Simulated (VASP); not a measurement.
# CaMg (P4/mmm) in VASP: a series of runs

Runs on CaMg. Level: r2SCAN. Tasks: single point.

All numbers are computed with VASP 6.6.1; they aren't measurements. Logs are shortened: lines on timing, memory, paths and dates and some standing lists are left out, and cuts for length are marked.

**1. The cell of the first run**

The structure is tetragonal, space group P4/mmm (No. 123). Conventional cell: a = 4.098 Å, b = 4.098 Å, c = 3.929 Å, α = 90.00°, β = 90.00°, γ = 90.00°. Within 4.6 Å of Ca (site symmetry 4/mmm) lie 8 Mg at 3.50 Å and 6 Ca at 3.93 to 4.10 Å. Mg (site symmetry 4/mmm) has 8 Ca at 3.50 Å and 6 Mg at 3.93 to 4.10 Å within 4.6 Å.

**2. Single point, r2SCAN**

File POSCAR:

```
CaMg
1.0
    4.0977332995      0.0000000000      0.0000000000
    0.0000000000      4.0977332995      0.0000000000
    0.0000000000      0.0000000000      3.9290895539
Ca Mg
1 1
Direct
    0.0000000000      0.0000000000      0.5000000000
    0.5000000000      0.5000000000      0.0000000000
```

File INCAR.step1:

```
SYSTEM = CaMg
  ALGO = Normal
  EDIFF = 1E-4
  ENCUT = 520
  GGA = PE
  ISMEAR = 1
  LASPH = .TRUE.
  LCHARG = .FALSE.
  LREAL = .FALSE.
  LWAVE = .TRUE.
  NBANDS = 13
  NELM = 100
  PREC = Accurate
  SIGMA = 0.1
```

File INCAR.step2:

```
SYSTEM = CaMg
  ALGO = Normal
  EDIFF = 1E-6
  ENCUT = 520
  ISIF = 2
  ISMEAR = 1
  ISTART = 1
  LASPH = .TRUE.
  LCHARG = .FALSE.
  LMIXTAU = .TRUE.
  LREAL = .FALSE.
  LWAVE = .FALSE.
  METAGGA = R2SCAN
  NBANDS = 13
  NELM = 100
  PREC = Accurate
  SIGMA = 0.1
```

File KPOINTS:

```
k-points
0
G
  6 6 6
  0 0 0
```

Potentials or basis: VASP PAW PBE potentials, release 64 (Ca_sv, Mg).

The run is started by

```sh
$ cat potpaw_PBE.64/Ca_sv/POTCAR potpaw_PBE.64/Mg/POTCAR > POTCAR
$ cp INCAR.step1 INCAR
$ mpirun -np 1 vasp_std > vasp.out
$ cp INCAR.step2 INCAR
$ mpirun -np 1 vasp_std > vasp.out
```

OUTCAR:

```text
SYSTEM = CaMg
   EDIFF = 1E-6
   ENCUT = 520
   ISIF = 2
   ISMEAR = 1
   ISTART = 1
   LASPH = .TRUE.
   LREAL = .FALSE.
   METAGGA = R2SCAN
   NELM = 100
   PREC = Accurate

 ion  position               nearest neighbor table
   1  0.000  0.000  0.500-
   2  0.500  0.500  0.000-

  LATTYP: Found a simple tetragonal cell.
 ALAT       =     4.0977332995
 C/A-ratio  =     0.9588446262

  Lattice vectors:

 A1 = (   4.0977332995,   0.0000000000,   0.0000000000)
 A2 = (   0.0000000000,   4.0977332995,   0.0000000000)
 A3 = (   0.0000000000,   0.0000000000,   3.9290895539)

Analysis of symmetry for initial positions (statically):
=====================================================================
 Subroutine PRICEL returns:
 Original cell was already a primitive cell.

 Routine SETGRP: Setting up the symmetry group for a
 simple tetragonal supercell.

 Subroutine GETGRP returns: Found 16 space group operations
 (whereof 16 operations were pure point group operations)
 out of a pool of 16 trial point group operations.

The static configuration has the point symmetry D_4h.

Analysis of symmetry for dynamics (positions and initial velocities):
=====================================================================
 Subroutine PRICEL returns:
 Original cell was already a primitive cell.

 Routine SETGRP: Setting up the symmetry group for a
 simple tetragonal supercell.

 Subroutine GETGRP returns: Found 16 space group operations
 (whereof 16 operations were pure point group operations)
 out of a pool of 16 trial point group operations.

The dynamic configuration has the point symmetry D_4h.

 Subroutine INISYM returns: Found 16 space group operations
 (whereof 16 operations are pure point group operations),
 and found     1 'primitive' translations

----------------------------------------------------------------------------------------

                                     Primitive cell

  volume of cell :      65.9750

  direct lattice vectors                    reciprocal lattice vectors
     4.097733299  0.000000000  0.000000000     0.244037356  0.000000000  0.000000000
     0.000000000  4.097733299  0.000000000     0.000000000  0.244037356  0.000000000
     0.000000000  0.000000000  3.929089554     0.000000000  0.000000000  0.254511888

  length of vectors
     4.097733299  4.097733299  3.929089554     0.244037356  0.244037356  0.254511888

  position of ions in fractional coordinates (direct lattice)
     0.000000000  0.000000000  0.500000000
     0.500000000  0.500000000  0.000000000

  ion indices of the primitive-cell ions
   primitive index   ion index
                 1           1
                 2           2

----------------------------------------------------------------------------------------

 KPOINTS: k-points

Automatic generation of k-mesh.
 Grid dimensions read from file:
 generate k-points for:    6    6    6

 Generating k-lattice:

  Cartesian coordinates                     Fractional coordinates (reciprocal lattice)
     0.040672893  0.000000000  0.000000000     0.166666667  0.000000000  0.000000000
     0.000000000  0.040672893  0.000000000     0.000000000  0.166666667  0.000000000
     0.000000000  0.000000000  0.042418648     0.000000000  0.000000000  0.166666667

  Length of vectors
     0.040672893  0.040672893  0.042418648

  Shift w.r.t. Gamma in fractional coordinates (k-lattice)
     0.000000000  0.000000000  0.000000000

 Subroutine IBZKPT returns following result:
 ===========================================

 Found     40 irreducible k-points:

 Following reciprocal coordinates:
            Coordinates               Weight
  0.000000  0.000000  0.000000      1.000000
  0.166667  0.000000  0.000000      4.000000
  0.333333  0.000000  0.000000      4.000000
  0.500000  0.000000  0.000000      2.000000
  0.166667  0.166667  0.000000      4.000000
  0.333333  0.166667  0.000000      8.000000
[... 16 lines left out ...]
  0.333333  0.000000  0.333333      8.000000
  0.500000  0.000000  0.333333      4.000000
 [... further k-points ...]
   k-points           NKPTS =     40   k-points in BZ     NKDIM =     40   number of bands    NBANDS=     13
   number of dos      NEDOS =    301   number of ions     NIONS =      2
   total plane-waves  NPLWV =  27000
   dimension x,y,z NGX =    30 NGY =   30 NGZ =   30
   dimension x,y,z NGXF=    60 NGYF=   60 NGZF=   60
   ions per type =               1   1
   NGX,Y,Z   is equivalent  to a cutoff of  12.17, 12.17, 12.69 a.u.
   NGXF,Y,Z  is equivalent  to a cutoff of  24.34, 24.34, 25.39 a.u.
 SYSTEM =  CaMg
   PREC   = accura    normal or accurate (medium, high low for compatibility)
   ISTART =      1    job   : 0-new  1-cont  2-samecut
   ICHARG =      0    charge: 1-file 2-atom 10-const
   ISPIN  =      1    spin polarized calculation?
   LNONCOLLINEAR =      F non collinear calculations
   LSORBIT =      F    spin-orbit coupling
   LASPH  =      T    aspherical Exc in radial PAW
   ENCUT  =  520.0 eV  38.22 Ry    6.18 a.u.   7.62  7.62  7.31*2*pi/ulx,y,z
   NELM   =    100;   NELMIN=  2; NELMDL=  0     # of ELM steps
   EDIFF  = 0.1E-05   stopping-criterion for ELM
   LREAL  =      F    real-space projection
[... 7 lines left out ...]
   TEBEG  =    0.0;   TEEND  =   0.0 temperature during run
   PSTRESS=    0.0 pullay stress
   NELECT =      12.0000    total number of electrons
   NUPDOWN=      -1.0000    fix difference up-down
   EMIN   =  10.00;   EMAX   =-10.00  energy-range for DOS
   EFERMI =   0.00;   METHOD = LEGACY
   ISMEAR =     1;   SIGMA  =   0.10  broadening in eV -4-tet -1-fermi 0-gaus
   EFERMI_NEDOS =   21; number of points for ismear=-14 and -15
   IALGO  =     38    algorithm
   IMIX   =      4    mixing-type and parameters
     AMIX     =   0.40;   BMIX     =  1.00
     AMIX_MAG =   1.60;   BMIX_MAG =  1.00
  volume/ion in A,a.u.               =      32.99       222.61
  Fermi-wavevector in a.u.,A,eV,Ry     =   0.927560  1.752835 11.706018  0.860368
  Thomas-Fermi vector in A             =   2.053643
   LORBIT       =      0    0 simple, 1 ext, 2 COOP (PROOUT), +10 PAW based schemes
   METAGGA = R2SCAN    functional components
   LHFCALC =     F    Hartree Fock is set to
   AEXX    =    0.0000 exact exchange contribution
   IVDW    =     0    specifies the selected vdW correction
   LEPSILON=     F    determine dielectric tensor
   LRPA    =     F    only Hartree local field effects (RPA)
 non-spin polarized calculation
 Methfessel and Paxton  Order N= 1 SIGMA  =   0.10
  energy-cutoff  :      520.00
  volume of cell :       65.97
 maximum number of plane-waves:      1795
   NGX = 15   NGY = 15   NGZ = 15

 number of electron      12.0000003 magnetization

 Free energy of the ion-electron system (eV)
  ---------------------------------------------------
  ext. energy  EPLUGINS =         0.00000000
  ---------------------------------------------------
  free energy    TOTEN  =       -11.31265202 eV

  energy without entropy =      -11.31420909  energy(sigma->0) =      -11.31317105

 E-fermi :   1.9386     XC(G=0):  -8.4882

 val. band max:        1.8987965803   @ k =   0.3333   0.0000   0.3333
 cond. band min:       2.0156560896   @ k =   0.3333   0.3333   0.3333
 fundamental gap:      0.1168595093
 Fermi energy:         1.9385778296

 k-point     1 :       0.0000    0.0000    0.0000
  band No.  band energies     occupation
      1     -41.4749      2.00000
      2     -21.5662      2.00000
      3     -21.5662      2.00000
      4     -21.5562      2.00000
      5      -3.3641      2.00000
      6       3.1213     -0.00000
      7       3.2231     -0.00000
      8       5.7679      0.00000
      9       5.7679      0.00000
     10       5.9505      0.00000
     11       6.1092      0.00000
     12       6.1092      0.00000
     13       6.5794      0.00000

 k-point     2 :       0.1667    0.0000    0.0000
  band No.  band energies     occupation
      1     -41.4743      2.00000
      2     -21.5793      2.00000
      3     -21.5651      2.00000
      4     -21.5552      2.00000
      5      -3.0808      2.00000
      6       2.4358     -0.00000
      7       3.3513     -0.00000
      8       5.0471      0.00000
      9       5.4766      0.00000
     10       5.6393      0.00000
     11       6.1459      0.00000
     12       6.8712      0.00000
     13       7.4232      0.00000

 k-point     3 :       0.3333    0.0000    0.0000
  band No.  band energies     occupation
      1     -41.4729      2.00000
      2     -21.6051      2.00000
      3     -21.5629      2.00000
      4     -21.5531      2.00000
      5      -2.2611      2.00000
      6       0.7897      2.00000
      7       3.7215     -0.00000
      8       4.5155      0.00000
      9       4.9372      0.00000
     10       6.1516      0.00000
     11       6.2217      0.00000
     12       8.0365      0.00000
     13       8.4059      0.00000

 k-point     4 :       0.5000    0.0000    0.0000
  band No.  band energies     occupation
      1     -41.4723      2.00000
      2     -21.6180      2.00000
      3     -21.5617      2.00000
      4     -21.5520      2.00000
      5      -1.2288      2.00000
      6      -0.5956      2.00000
      7       3.9560      0.00000
      8       4.3284      0.00000
      9       4.7461      0.00000
     10       6.2608      0.00000
     11       6.6498      0.00000
     12       7.8560      0.00000
     13       9.0096      0.00000

 k-point     5 :       0.1667    0.1667    0.0000
  band No.  band energies     occupation
      1     -41.4736      2.00000
      2     -21.5785      2.00000
      3     -21.5775      2.00000
      4     -21.5542      2.00000
      5      -2.8039      2.00000
      6       2.4823     -0.00000
      7       2.8138     -0.00000
      8       4.5217      0.00000
      9       5.3888      0.00000
     10       5.8813      0.00000
     11       6.2152      0.00000
     12       6.5872      0.00000
     13       8.0209      0.00000
[... 257 lines left out ...]
 k-point    22 :       0.1667    0.0000    0.3333
  band No.  band energies     occupation
      1     -41.4708      2.00000
      2     -21.6129      2.00000
      3     -21.5734      2.00000
      4     -21.5598      2.00000
      5      -1.9062      2.00000
      6       1.2911      2.00000
      7       3.1589     -0.00000
      8       4.3521      0.00000
      9       4.6507      0.00000
     10       5.7068      0.00000
     11       6.5613      0.00000
     12       7.1898      0.00000
     13       8.6519      0.00000

 k-point    23 :       0.3333    0.0000    0.3333
  band No.  band energies     occupation
      1     -41.4695      2.00000
      2     -21.6099      2.00000
      3     -21.5982      2.00000
      4     -21.5576      2.00000
      5      -1.1846      2.00000
      6       1.6795      2.00153
      7       1.8988      1.61788
      8       4.0161      0.00000
      9       4.8382      0.00000
     10       5.2305      0.00000
     11       6.5912      0.00000
     12       6.9689      0.00000
     13       8.3929      0.00000

 k-point    24 :       0.5000    0.0000    0.3333
  band No.  band energies     occupation
      1     -41.4689      2.00000
      2     -21.6106      2.00000
      3     -21.6083      2.00000
      4     -21.5565      2.00000
      5      -0.4126      2.00000
      6       0.6161      2.00000
      7       2.4359     -0.00000
      8       3.4650     -0.00000
      9       4.8274      0.00000
     10       5.1792      0.00000
     11       6.7129      0.00000
     12       7.2934      0.00000
     13       7.8630      0.00000

 [... further k-points ...]

------------------------ aborting loop because EDIFF is reached ----------------------------------------

  FORCE on cell =-STRESS in cart. coord.  units (eV):
  Direction    XX          YY          ZZ          XY          YZ          ZX
  --------------------------------------------------------------------------------------
  -------------------------------------------------------------------------------------
  Total       -0.4201708     -0.4201708     -0.4940830      0.0000000     -0.0000000      0.0000000
  in kB      -10.2036882    -10.2036882    -11.9986173      0.0000000     -0.0000000      0.0000000
  external PRESSURE =     -10.8019979 kB  Pullay stress =       0.0000000 kB

 VOLUME and BASIS-vectors are now :
 -----------------------------------------------------------------------------
  energy-cutoff  :      520.00
  volume of cell :       65.97
      direct lattice vectors                 reciprocal lattice vectors
     4.097733299  0.000000000  0.000000000     0.244037356  0.000000000  0.000000000
     0.000000000  4.097733299  0.000000000     0.000000000  0.244037356  0.000000000
     0.000000000  0.000000000  3.929089554     0.000000000  0.000000000  0.254511888

 POSITION                                       TOTAL-FORCE (eV/Angst)
 -----------------------------------------------------------------------------------
      0.00000      0.00000      1.96454         0.000000      0.000000      0.000000
      2.04887      2.04887      0.00000         0.000000      0.000000      0.000000
 -----------------------------------------------------------------------------------
    total drift:                                0.000000      0.000000      0.000000

  FREE ENERGIE OF THE ION-ELECTRON SYSTEM (eV)
  ---------------------------------------------------
  free  energy   TOTEN  =       -11.3126520238 eV

  energy  without entropy=      -11.3142090878  energy(sigma->0) =      -11.31317105
```

Run time: 89 s. Hardware: 1 thread of Intel Xeon 6975P-C, shared host; peak memory 0.19 GiB.

What came out:

* Free energy: -11.3127 eV
* Pressure: -1.1 GPa
* Band gap on the k mesh: zero (band 6 reaches 3.12 eV, above the bottom of band 7 at 1.40 eV)

Stress tensor (GPa, compression positive):
```
-1.02  0.00  0.00
 0.00 -1.02  0.00
 0.00  0.00 -1.20
```

Levels at points of the mesh, in eV from the Fermi level:
| k point | band 4 | band 5 | band 6 | band 7 | band 8 | band 9 |
| --- | --- | --- | --- | --- | --- | --- |
| (0.00, 0.00, 0.00) | -23.49 | -5.30 | 1.18 | 1.28 | 3.83 | 3.83 |
| (0.50, 0.00, 0.00) | -23.49 | -3.17 | -2.53 | 2.02 | 2.39 | 2.81 |
| (0.50, 0.50, 0.00) | -23.49 | -1.96 | -0.54 | -0.54 | 0.36 | 3.32 |
| (0.00, 0.00, 0.50) | -23.50 | -2.92 | -2.40 | 2.11 | 2.41 | 2.41 |
| (0.50, 0.00, 0.50) | -23.49 | -1.76 | -0.42 | -0.33 | 0.52 | 3.01 |
| (0.50, 0.50, 0.50) | -23.54 | -0.22 | -0.22 | -0.22 | 1.51 | 2.71 |

Caveat: the PAW data sets were made with another functional, which shifts forces and pressure a little.

**3. Single point, r2SCAN**

This run uses another cell than the first one, of 33.82 Å³/atom, 1.025 times its volume.

File POSCAR:

```
CaMg
1.0
    4.1320255490      0.0000000000      0.0000000000
    0.0000000000      4.1320255490      0.0000000000
    0.0000000000      0.0000000000      3.9619704931
Ca Mg
1 1
Direct
    0.0000000000      0.0000000000      0.5000000000
    0.5000000000      0.5000000000      0.0000000000
```

File INCAR.step1:

```
SYSTEM = CaMg
PREC     = Accurate       ! precision mode
ENCUT    = 520            ! plane-wave cutoff, eV
ISMEAR   = 1              ! smearing method
SIGMA    = 0.1            ! smearing width, eV
LREAL    = .FALSE.        ! projectors in reciprocal space
LASPH    = .TRUE.         ! aspherical terms in the spheres
NELM     = 100            ! most SCF steps
NBANDS   = 13             ! bands
GGA      = PE             ! functional
ALGO     = Normal         ! electronic algorithm
EDIFF    = 1E-4           ! SCF threshold, eV
LWAVE    = .TRUE.         ! write WAVECAR
LCHARG   = .FALSE.        ! write CHGCAR
```

File INCAR.step2:

```
SYSTEM = CaMg
PREC     = Accurate       ! precision mode
ENCUT    = 520            ! plane-wave cutoff, eV
EDIFF    = 1E-7           ! SCF threshold, eV
ISMEAR   = 1              ! smearing method
SIGMA    = 0.1            ! smearing width, eV
LREAL    = .FALSE.        ! projectors in reciprocal space
LASPH    = .TRUE.         ! aspherical terms in the spheres
NELM     = 100            ! most SCF steps
ALGO     = Normal         ! electronic algorithm
ISIF     = 2              ! what is computed and relaxed
LWAVE    = .FALSE.        ! write WAVECAR
LCHARG   = .FALSE.        ! write CHGCAR
METAGGA  = R2SCAN         ! meta-GGA
LMIXTAU  = .TRUE.       
NBANDS   = 13             ! bands
ISTART   = 1
```

File KPOINTS:

```
regular mesh
0
G
  6 6 6
  0 0 0
```

Potentials or basis: VASP PAW PBE potentials, release 64 (Ca_sv, Mg).

The run is started by

```sh
$ cat potpaw_PBE.64/Ca_sv/POTCAR potpaw_PBE.64/Mg/POTCAR > POTCAR
$ cp INCAR.step1 INCAR
$ mpirun -np 1 vasp_std > vasp.out
$ cp INCAR.step2 INCAR
$ mpirun -np 1 vasp_std > vasp.out
```

It took 92 s on 1 thread of Intel Xeon 6975P-C, shared host; peak memory 0.2 GiB.

Results (log left out):

* Free energy: -11.2990 eV
* Pressure: -1.6 GPa
* Band gap on the k mesh: zero (band 6 reaches 3.03 eV, above the bottom of band 7 at 1.30 eV)

Stress tensor (GPa, compression positive):
```
-1.56  0.00  0.00
 0.00 -1.56  0.00
 0.00  0.00 -1.73
```

Levels at points of the mesh, in eV from the Fermi level:
| k point | band 3 | band 4 | band 5 | band 6 | band 7 | band 8 | band 9 | band 10 |
| --- | --- | --- | --- | --- | --- | --- | --- | --- |
| (0.00, 0.00, 0.00) | -23.57 | -23.56 | -5.24 | 1.20 | 1.29 | 3.75 | 3.75 | 3.95 |
| (0.50, 0.00, 0.00) | -23.57 | -23.56 | -3.15 | -2.50 | 2.01 | 2.36 | 2.77 | 4.25 |
| (0.50, 0.50, 0.00) | -23.61 | -23.55 | -1.94 | -0.54 | -0.54 | 0.35 | 3.28 | 3.28 |
| (0.00, 0.00, 0.50) | -23.57 | -23.57 | -2.90 | -2.37 | 2.10 | 2.38 | 2.38 | 4.16 |
| (0.50, 0.00, 0.50) | -23.61 | -23.56 | -1.75 | -0.43 | -0.34 | 0.51 | 2.97 | 3.07 |
| (0.50, 0.50, 0.50) | -23.60 | -23.60 | -0.20 | -0.20 | -0.19 | 1.42 | 2.65 | 2.65 |

Caveat: the PAW data sets were made with another functional, which shifts forces and pressure a little.
